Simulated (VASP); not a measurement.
# Gap, carriers and strain in TlBr (Pm-3m), part 2 of 7

Aim: the gap of TlBr, the masses at its band edges and their response to strain. The start is a cell from a database of measured crystal structures.

VASP 6.6.1, plane waves and PAW; the level of theory is named at each step.

So far, least gap on mesh and path (eV): step 3 (bands on a dense mesh) 1.86.

## (4) Effective masses

Level of this step: PBE; plane waves and PAW (Tl_d, Br) (VASP).

Masses follow from the curvature at each edge; two step lengths test the parabola and the numerical noise.

File INCAR:

```
SYSTEM = TlBr
PREC = Accurate
ENCUT = 400
EDIFF = 1E-08
NELM = 100
ISMEAR = 0
SIGMA = 0.02
LREAL = .FALSE.
ALGO = Normal
GGA = PE
NBANDS = 16
LORBIT = 11
LWAVE = .FALSE.
LCHARG = .FALSE.
KPAR = 4
```

File POSCAR:

```
TlBr
1.0
    3.9800000000      0.0000000000      0.0000000000
    0.0000000000      3.9800000000      0.0000000000
    0.0000000000      0.0000000000      3.9800000000
Tl Br
1 1
Direct
    0.0000000000      0.0000000000      0.0000000000
    0.5000000000      0.5000000000      0.5000000000
```

File KPOINTS:

```
Automatic mesh
0
Gamma
8 8 8
0 0 0
```

File KPOINTS_OPT:

```
points round the band edges
26
Reciprocal
  0.5000000000   0.0000000000   0.0000000000 1
  0.5000000000   0.0000000000   0.0000000000 1
  0.4949325066   0.0000000000   0.0000000000 1
  0.5050674934   0.0000000000   0.0000000000 1
  0.5000000000  -0.0050674934   0.0000000000 1
  0.5000000000   0.0050674934   0.0000000000 1
  0.5000000000   0.0000000000  -0.0050674934 1
  0.5000000000   0.0000000000   0.0050674934 1
  0.4809968998   0.0000000000   0.0000000000 1
  0.5190031002   0.0000000000   0.0000000000 1
  0.5000000000  -0.0190031002   0.0000000000 1
  0.5000000000   0.0190031002   0.0000000000 1
  0.5000000000   0.0000000000  -0.0190031002 1
  0.5000000000   0.0000000000   0.0190031002 1
  0.4949325066   0.0000000000   0.0000000000 1
  0.5050674934   0.0000000000   0.0000000000 1
  0.5000000000  -0.0050674934   0.0000000000 1
  0.5000000000   0.0050674934   0.0000000000 1
  0.5000000000   0.0000000000  -0.0050674934 1
  0.5000000000   0.0000000000   0.0050674934 1
  0.4809968998   0.0000000000   0.0000000000 1
  0.5190031002   0.0000000000   0.0000000000 1
  0.5000000000  -0.0190031002   0.0000000000 1
  0.5000000000   0.0190031002   0.0000000000 1
  0.5000000000   0.0000000000  -0.0190031002 1
  0.5000000000   0.0000000000   0.0190031002 1
```

Potentials, in the order of the species: Tl_d and Br (PBE family, release 64).

On the command line:

```sh
mpirun -np 4 vasp_std
```

The program printed:

```text
[... set-up lines as in an earlier step ...]
 entering main loop
       N       E                     dE             d eps       ncg     rms          rms(c)
[... 11 cycles as in an earlier step ...]
DAV:  12    -0.553254952246E+01   -0.37706E-06   -0.30833E-06  1336   0.883E-03    0.245E-03
DAV:  13    -0.553254955520E+01   -0.32742E-07   -0.20316E-07  1320   0.263E-03    0.903E-04
DAV:  14    -0.553254958768E+01   -0.32481E-07   -0.29458E-08  1360   0.967E-04    0.200E-04
DAV:  15    -0.553254960078E+01   -0.13096E-07   -0.10818E-09   720   0.167E-04    0.120E-04
DAV:  16    -0.553254960500E+01   -0.42226E-08   -0.18037E-10   688   0.859E-05
   1 F= -.55325496E+01 E0= -.55325496E+01  d E =-.195077E-26
 Start KPOINTS_OPT (optional k-point list driver)
k-point batch [1-26\26]
       N       E                     dE             ncg
DAV:   1     0.245906206987E+03   -0.11104E+05      888
DAV:   2    -0.200486152483E+04   -0.22508E+04     1008
DAV:   3    -0.207739977723E+04   -0.72538E+02     1136
DAV:   4    -0.207769940016E+04   -0.29962E+00     1128
DAV:   5    -0.207770256083E+04   -0.31607E-02     1184
DAV:   6    -0.207770262816E+04   -0.67321E-04     1152
DAV:   7    -0.207770262991E+04   -0.17537E-05     1216
DAV:   8    -0.207770262996E+04   -0.47996E-07     1208
DAV:   9    -0.207770262996E+04   -0.22283E-08     1040
```

Elapsed: 20 s, on 4 MPI ranks of AMD EPYC 7R43, shared host; peak memory 0.59 GiB; 77 s of CPU time.

Parts of OUTCAR (step 4):

```text
The static configuration has the point symmetry O_h .

 Found     35 irreducible k-points:

   NELECT =      20.0000    total number of electrons

 E-fermi :   2.5261

 k-point     1 :       0.0000    0.0000    0.0000
  band No.  band energies     occupation
    ...
      6      -7.5446      2.00000
      7      -2.2663      2.00000
      8       1.0795      2.00000
      9       1.0795      2.00000
     10       1.0795      2.00000
     11       9.3976      0.00000
     12       9.3976      0.00000
     13       9.6120      0.00000
     14       9.6120      0.00000
     15       9.6120      0.00000
    ...

 k-point     2 :       0.1250    0.0000    0.0000
  band No.  band energies     occupation
    ...
      6      -7.5438      2.00000
      7      -2.4012      2.00000
      8       1.1461      2.00000
      9       1.1461      2.00000
     10       1.1654      2.00000
     11       8.1474      0.00000
     12       9.3933      0.00000
     13       9.3933      0.00000
     14       9.4945      0.00000
     15      10.4815      0.00000
    ...

  Total        0.4525500      0.4525500      0.4525500      0.0000000      0.0000000     -0.0000000
  in kB       11.5007960     11.5007960     11.5007960      0.0000000      0.0000000     -0.0000000
  external PRESSURE =      11.5007960 kB  Pullay stress =       0.0000000 kB

  FREE ENERGIE OF THE ION-ELECTRON SYSTEM (eV)
  ---------------------------------------------------
  free  energy   TOTEN  =        -5.5325496050 eV

  energy  without entropy=       -5.5325496050  energy(sigma->0) =       -5.53254960

 total charge
# of ion       s       p       d       tot
------------------------------------------
    1        1.311   0.131   9.666  11.107
    2        1.615   3.228   0.007   4.850
--------------------------------------------------
tot          2.925   3.359   9.673  15.957

[... 9 parts as in an earlier step ...]

[... 5 further parts left out ...]
```

Numbers from this step:

- SCF cycles: 16
- bands: 16
- irreducible k-points: 35
- Fermi energy: 2.526 eV
- pressure: 1.150 GPa

Central differences; holes have negative curvature. Effective masses along the Cartesian axes:

```csv
edge,band from the gap,direction,step (Å⁻¹),mass (electron masses)
VBM,-1,x,0.008,-0.2569
VBM,-1,y,0.008,-0.4736
VBM,-1,z,0.008,-0.4736
VBM,-1,x,0.03,-0.2598
VBM,-1,y,0.03,-0.4739
VBM,-1,z,0.03,-0.4739
CBM,1,x,0.008,0.1614
CBM,1,y,0.008,0.2258
CBM,1,z,0.008,0.2258
CBM,1,x,0.03,0.1626
CBM,1,y,0.03,0.2271
CBM,1,z,0.03,0.2271
```

The run ends at a pressure of 1.15 GPa.

## (5) Bands with spin-orbit coupling

This step: PBE, spin-orbit coupling; plane waves and PAW (Tl_d, Br) (VASP 6.6.1).

Spin-orbit coupling can split and shift the band edges, more so for heavy elements, so the bands are solved again with spinors.

File INCAR:

```
SYSTEM = TlBr
PREC = Accurate
ENCUT = 400
EDIFF = 1E-06
NELM = 100
ISMEAR = 0
SIGMA = 0.02
LREAL = .FALSE.
ALGO = Normal
GGA = PE
LNONCOLLINEAR = .TRUE.
MAGMOM = 0 0 0 0 0 0
NBANDS = 32
GGA_COMPAT = .FALSE.
LASPH = .TRUE.
LSORBIT = .TRUE.
LORBIT = 11
LWAVE = .FALSE.
LCHARG = .FALSE.
KPAR = 4
ISIF = 2
```

POSCAR is that of step 4.

KPOINTS is that of step 4.

File KPOINTS_OPT:

```
Line mode
16
Line-mode
Reciprocal
  0.00000000   0.00000000   0.00000000 GAMMA
  0.00000000   0.50000000   0.00000000 X

  0.00000000   0.50000000   0.00000000 X
  0.50000000   0.50000000   0.00000000 M

  0.50000000   0.50000000   0.00000000 M
  0.00000000   0.00000000   0.00000000 GAMMA

  0.00000000   0.00000000   0.00000000 GAMMA
  0.50000000   0.50000000   0.50000000 R

  0.50000000   0.50000000   0.50000000 R
  0.00000000   0.50000000   0.00000000 X

  0.50000000   0.50000000   0.00000000 M
  0.50000000   0.50000000   0.50000000 R
```

On the command line:

```sh
mpirun -np 4 vasp_ncl
```

The program printed:

```text
[... set-up lines as in an earlier step ...]
 entering main loop
       N       E                     dE             d eps       ncg     rms          rms(c)
DAV:   1     0.954738679735E+02    0.95474E+02   -0.82952E+03  2352   0.889E+02
DAV:   2    -0.120567708214E+01   -0.96680E+02   -0.92825E+02  2656   0.220E+02
DAV:   3    -0.596603164917E+01   -0.47604E+01   -0.47373E+01  2680   0.420E+01
DAV:   4    -0.600058971705E+01   -0.34558E-01   -0.34554E-01  2472   0.426E+00
DAV:   5    -0.600098563720E+01   -0.39592E-03   -0.39591E-03  2632   0.458E-01    0.318E+00
DAV:   6    -0.576737073834E+01    0.23361E+00   -0.27866E-01  2472   0.321E+00    0.196E+00
DAV:   7    -0.574660188151E+01    0.20769E-01   -0.12031E-01  2408   0.166E+00    0.110E+00
DAV:   8    -0.574681361757E+01   -0.21174E-03   -0.10068E-02  2544   0.554E-01    0.597E-01
DAV:   9    -0.574726520768E+01   -0.45159E-03   -0.26111E-03  2448   0.400E-01    0.124E-01
DAV:  10    -0.574718150597E+01    0.83702E-04   -0.54542E-04  2472   0.152E-01    0.421E-02
DAV:  11    -0.574724795650E+01   -0.66451E-04   -0.13082E-04  2400   0.665E-02    0.915E-03
DAV:  12    -0.574724996876E+01   -0.20123E-05   -0.68845E-06  2680   0.167E-02    0.554E-03
DAV:  13    -0.574725016846E+01   -0.19970E-06   -0.14346E-06  2120   0.810E-03
   1 F= -.57472502E+01 E0= -.57472502E+01  d E =-.531830E-16  mag=     0.0000     0.0000     0.0000
 Start KPOINTS_OPT (optional k-point list driver)
k-point batch [1-35\96]
       N       E                     dE             ncg
DAV:   1     0.225325110583E+03   -0.11225E+05     2328
DAV:   2    -0.321362397993E+04   -0.34389E+04     2744
DAV:   3    -0.338184202421E+04   -0.16822E+03     2624
DAV:   4    -0.338311649799E+04   -0.12745E+01     2656
DAV:   5    -0.338313208492E+04   -0.15587E-01     2640
DAV:   6    -0.338313246178E+04   -0.37686E-03     2696
DAV:   7    -0.338313247349E+04   -0.11710E-04     2632
DAV:   8    -0.338313247383E+04   -0.33868E-06     1856
[...]
k-point batch [71-96\96]
       N       E                     dE             ncg
DAV:   1     0.582721848642E+04   -0.14374E+05     1704
DAV:   2     0.333811113980E+04   -0.24891E+04     1888
DAV:   3     0.322187268830E+04   -0.11624E+03     1984
DAV:   4     0.322103270530E+04   -0.83998E+00     1880
DAV:   5     0.322102296960E+04   -0.97357E-02     1920
DAV:   6     0.322102273872E+04   -0.23088E-03     1880
DAV:   7     0.322102273179E+04   -0.69277E-05     1936
DAV:   8     0.322102273160E+04   -0.18673E-06     1256
```

Elapsed: 96 s, on 4 MPI ranks; peak memory 1.2 GiB; 6.3 min of CPU time.

From OUTCAR (step 5):

```text
   k-points           NKPTS =     35   k-points in BZ     NKDIM =     35   number of bands    NBANDS=     32

   NELECT =      20.0000    total number of electrons

 E-fermi :   2.5114

 k-point     1 :       0.0000    0.0000    0.0000
  band No.  band energies     occupation
    ...
     16       0.6900      1.00000
     17       1.2294      1.00000
     18       1.2294      1.00000
     19       1.2294      1.00000
     20       1.2294      1.00000
     21       8.2224      0.00000
     22       8.2224      0.00000
     23       9.3966      0.00000
     24       9.3966      0.00000
     25       9.3966      0.00000
    ...

  Total        0.3995134      0.3995134      0.3995134      0.0000000     -0.0000000     -0.0000000
  in kB       10.1529622     10.1529622     10.1529622      0.0000000     -0.0000000     -0.0000000
  external PRESSURE =      10.1529622 kB  Pullay stress =       0.0000000 kB

  FREE ENERGIE OF THE ION-ELECTRON SYSTEM (eV)
  ---------------------------------------------------
  free  energy   TOTEN  =        -5.7472501685 eV

  energy  without entropy=       -5.7472501685  energy(sigma->0) =       -5.74725017

 Spin-Orbit-Coupling matrix elements
 Ion:    1  E_soc:     -0.3758439
 Ion:    2  E_soc:     -0.0602390

 magnetization (x)
# of ion       s       p       d       tot
------------------------------------------
    1        0.000  -0.000  -0.000   0.000
    2       -0.000   0.000  -0.000  -0.000
--------------------------------------------------
tot          0.000  -0.000  -0.000   0.000

 magnetization (y)
# of ion       s       p       d       tot
------------------------------------------
    1        0.000   0.000   0.000   0.000
    2       -0.000   0.000   0.000   0.000
--------------------------------------------------
tot          0.000   0.000   0.000   0.000

 magnetization (z)
# of ion       s       p       d       tot
------------------------------------------
    1        0.000   0.000  -0.000   0.000
    2       -0.000   0.000   0.000   0.000
--------------------------------------------------
tot         -0.000   0.000   0.000   0.000

[... 8 parts as in an earlier step ...]

[... 9 further parts left out ...]
```

LASPH is on here and off in the session's scalar semilocal runs, so a comparison with those holds both changes. VASP adds spin-orbit coupling inside the spheres on scalar-relativistic partial waves, which describe the 6p1/2 states imperfectly, so such gaps can be off by a tenth of an eV or more.

This step gave:

| Property | Result |
| --- | --- |
| SCF cycles | 13 |
| bands | 32 |
| free energy (TOTEN) | -5.747 eV |
| Fermi energy | 2.511 eV |
| pressure | 1.015 GPa |
| least gap on mesh and path | 1.351 eV |
| least direct gap on mesh and path | 1.701 eV |
| conduction bottom at k | 0.5, 0.5, 0.5 |

The spin moment in the PAW sphere vanishes on all atoms.

On-site spin-orbit energy by atom:

```csv
atom,on-site spin-orbit energy (eV)
Tl1,-0.376
Br2,-0.060
```

The electronic bands at the labelled points (eV, zero at the valence-band top; v1 is the highest filled band, c1 the lowest empty one):

```csv
point,v4,v3,v2,v1,c1,c2,c3,c4
Γ,-1.18,-1.18,-1.18,-1.18,5.82,5.82,6.99,6.99
0.47 of the way,-0.97,-0.97,-0.90,-0.90,4.01,4.01,6.07,6.07
X,-0.68,-0.68,0.00,0.00,1.70,1.70,5.23,5.23
0.47 of the way,-1.09,-1.09,-0.75,-0.75,3.07,3.07,4.99,4.99
M,-2.95,-2.95,-0.76,-0.76,4.30,4.30,5.12,5.12
0.53 of the way,-1.01,-1.01,-0.35,-0.35,3.49,3.49,5.37,5.37
Γ,-1.18,-1.18,-1.18,-1.18,5.82,5.82,6.99,6.99
0.53 of the way,-1.78,-1.78,-0.77,-0.77,3.53,3.53,4.56,4.56
R,-1.84,-1.84,-1.84,-1.84,1.35,1.35,2.44,2.44
0.47 of the way,-1.61,-1.61,-1.42,-1.42,2.89,2.89,3.79,3.79
X,-0.68,-0.68,0.00,0.00,1.70,1.70,5.23,5.23
jump to M,-2.95,-2.95,-0.76,-0.76,4.30,4.30,5.12,5.12
0.47 of the way,-2.54,-2.54,-1.35,-1.35,2.95,2.95,3.80,3.80
R,-1.84,-1.84,-1.84,-1.84,1.35,1.35,2.44,2.44
```

Of the projections kept (Tl, Br), the largest for each band there; the rest of the weight can lie on other orbitals:

```csv
point,v4,v3,v2,v1,c1,c2,c3,c4
Γ,Br 0.96,Br 0.96,Br 0.96,Br 0.96,Tl 0.80,Tl 0.80,Br 0.55,Br 0.55
X,Br 0.98,Br 0.98,Br 0.64,Br 0.64,Tl 0.79,Tl 0.79,Tl 0.91,Tl 0.91
M,Br 0.86,Br 0.86,Br 1.00,Br 1.00,Tl 0.58,Tl 0.58,Tl 0.56,Tl 0.56
Γ,Br 0.96,Br 0.96,Br 0.96,Br 0.96,Tl 0.80,Tl 0.80,Br 0.55,Br 0.55
R,Br 0.95,Br 0.95,Br 0.95,Br 0.95,Tl 0.94,Tl 0.94,Tl 0.90,Tl 0.91
X,Br 0.98,Br 0.98,Br 0.64,Br 0.64,Tl 0.79,Tl 0.79,Tl 0.91,Tl 0.91
```

## (6) Effective masses with spin-orbit coupling

The masses are taken again with the coupling, at the edges of the step before.

Changes to INCAR since step 5:

```diff
@@ -3,3 +3,3 @@
 ENCUT = 400
-EDIFF = 1E-06
+EDIFF = 1E-08
 NELM = 100
@@ -20,2 +20 @@
 KPAR = 4
-ISIF = 2
```

POSCAR is that of step 5.

KPOINTS is that of step 5.

File KPOINTS_OPT:

```
points round the band edges
26
Reciprocal
  0.5000000000   0.0000000000   0.0000000000 1
  0.5000000000   0.5000000000   0.5000000000 1
  0.4949325066   0.0000000000   0.0000000000 1
  0.5050674934   0.0000000000   0.0000000000 1
  0.5000000000  -0.0050674934   0.0000000000 1
  0.5000000000   0.0050674934   0.0000000000 1
  0.5000000000   0.0000000000  -0.0050674934 1
  0.5000000000   0.0000000000   0.0050674934 1
  0.4809968998   0.0000000000   0.0000000000 1
  0.5190031002   0.0000000000   0.0000000000 1
  0.5000000000  -0.0190031002   0.0000000000 1
  0.5000000000   0.0190031002   0.0000000000 1
  0.5000000000   0.0000000000  -0.0190031002 1
  0.5000000000   0.0000000000   0.0190031002 1
  0.4949325066   0.5000000000   0.5000000000 1
  0.5050674934   0.5000000000   0.5000000000 1
  0.5000000000   0.4949325066   0.5000000000 1
  0.5000000000   0.5050674934   0.5000000000 1
  0.5000000000   0.5000000000   0.4949325066 1
  0.5000000000   0.5000000000   0.5050674934 1
  0.4809968998   0.5000000000   0.5000000000 1
  0.5190031002   0.5000000000   0.5000000000 1
  0.5000000000   0.4809968998   0.5000000000 1
  0.5000000000   0.5190031002   0.5000000000 1
  0.5000000000   0.5000000000   0.4809968998 1
  0.5000000000   0.5000000000   0.5190031002 1
```

On the command line:

```sh
mpirun -np 4 vasp_ncl
```

The program printed:

```text
[... set-up lines as in an earlier step ...]
 entering main loop
       N       E                     dE             d eps       ncg     rms          rms(c)
[... 12 cycles as in an earlier step ...]
DAV:  13    -0.574725016944E+01   -0.20068E-06   -0.14444E-06  2432   0.810E-03    0.224E-03
DAV:  14    -0.574725000131E+01    0.16813E-06   -0.16329E-07  2600   0.263E-03    0.150E-03
DAV:  15    -0.574724993552E+01    0.65792E-07   -0.11201E-07  2472   0.175E-03    0.345E-04
DAV:  16    -0.574724993776E+01   -0.22458E-08   -0.10226E-08  2256   0.640E-04
   1 F= -.57472499E+01 E0= -.57472499E+01  d E =-.545878E-16  mag=    -0.0000    -0.0000    -0.0000
 Start KPOINTS_OPT (optional k-point list driver)
k-point batch [1-26\26]
       N       E                     dE             ncg
DAV:   1     0.189679560160E+03   -0.13518E+05     1736
DAV:   2    -0.229129991917E+04   -0.24810E+04     1864
DAV:   3    -0.240390756858E+04   -0.11261E+03     2048
DAV:   4    -0.240473462048E+04   -0.82705E+00     1968
DAV:   5    -0.240474372610E+04   -0.91056E-02     1968
DAV:   6    -0.240474393279E+04   -0.20669E-03     1968
DAV:   7    -0.240474393879E+04   -0.59917E-05     1976
DAV:   8    -0.240474393898E+04   -0.18934E-06     1960
DAV:   9    -0.240474393898E+04   -0.53033E-08     1520
```

Elapsed: 79 s, on 4 MPI ranks; peak memory 1.1 GiB.

OUTCAR, selected parts (step 6):

```text
   NELECT =      20.0000    total number of electrons

 E-fermi :   2.5110

 k-point     1 :       0.0000    0.0000    0.0000
  band No.  band energies     occupation
    ...
     16       0.6895      1.00000
     17       1.2289      1.00000
     18       1.2289      1.00000
     19       1.2289      1.00000
     20       1.2289      1.00000
     21       8.2225      0.00000
     22       8.2225      0.00000
     23       9.3965      0.00000
     24       9.3965      0.00000
     25       9.3965      0.00000
    ...

  Total        0.4006054      0.4006054      0.4006054      0.0000000      0.0000000      0.0000000
  in kB       10.1807127     10.1807127     10.1807127      0.0000000      0.0000000      0.0000000
  external PRESSURE =      10.1807127 kB  Pullay stress =       0.0000000 kB

  FREE ENERGIE OF THE ION-ELECTRON SYSTEM (eV)
  ---------------------------------------------------
  free  energy   TOTEN  =        -5.7472499378 eV

  energy  without entropy=       -5.7472499378  energy(sigma->0) =       -5.74724994

 Spin-Orbit-Coupling matrix elements
 Ion:    1  E_soc:     -0.3758177
 Ion:    2  E_soc:     -0.0602366

 magnetization (x)
# of ion       s       p       d       tot
------------------------------------------
    1       -0.000  -0.000   0.000  -0.000
    2        0.000  -0.000  -0.000  -0.000
--------------------------------------------------
tot         -0.000  -0.000  -0.000  -0.000

 magnetization (y)
# of ion       s       p       d       tot
------------------------------------------
    1       -0.000  -0.000   0.000  -0.000
    2        0.000  -0.000  -0.000  -0.000
--------------------------------------------------
tot         -0.000  -0.000  -0.000  -0.000

 magnetization (z)
# of ion       s       p       d       tot
------------------------------------------
    1        0.000  -0.000   0.000   0.000
    2       -0.000  -0.000   0.000  -0.000
--------------------------------------------------
tot          0.000  -0.000   0.000  -0.000

[... 9 parts as in an earlier step ...]

[... 9 further parts left out ...]
```

This step gave:

* SCF cycles: 16
* pressure: 1.018 GPa

The spin moment in the PAW sphere vanishes on all atoms.

On-site spin-orbit energy by atom:

```csv
atom,on-site spin-orbit energy (eV)
Tl1,-0.376
Br2,-0.060
```

Central differences; holes have negative curvature. Effective masses along the Cartesian axes:

```csv
edge,band from the gap,direction,step (Å⁻¹),mass (electron masses)
VBM,-1,x,0.008,-0.257
VBM,-2,x,0.008,-0.257
VBM,-1,y,0.008,-0.4397
VBM,-2,y,0.008,-0.4397
VBM,-1,z,0.008,-0.4397
VBM,-2,z,0.008,-0.4397
VBM,-1,x,0.03,-0.2602
VBM,-2,x,0.03,-0.2602
VBM,-1,y,0.03,-0.441
VBM,-2,y,0.03,-0.441
VBM,-1,z,0.03,-0.441
VBM,-2,z,0.03,-0.441
CBM,1,x,0.008,0.3007
CBM,2,x,0.008,0.3007
CBM,1,y,0.008,0.3007
CBM,2,y,0.008,0.3007
CBM,1,z,0.008,0.3007
CBM,2,z,0.008,0.3007
CBM,1,x,0.03,0.3015
CBM,2,x,0.03,0.3015
CBM,1,y,0.03,0.3015
CBM,2,y,0.03,0.3015
CBM,1,z,0.03,0.3015
CBM,2,z,0.03,0.3015
```

(Continued in part 3 of 7.)

[Lines on the potential files, build, host, timing and source positions are cut from VASP's logs without a mark.]

[Logs are printed without paths, hosts, clocks, repeated set-up lines and the standing remarks that a program may print on its own settings, such as how far it seeks lower states.]

[Hosts, paths, dates, database ids (printed as entryN), source tags and the programs' standing remarks are cut or masked in the printed files.]

[In band tables of VASP the shares of atoms and orbitals are scaled to a sum of 1 inside the atoms' spheres.]

[Gaps and slopes under strain along one axis are those of the sampled path and mesh points; where strain splits equal valleys, another of them can be the edge.]
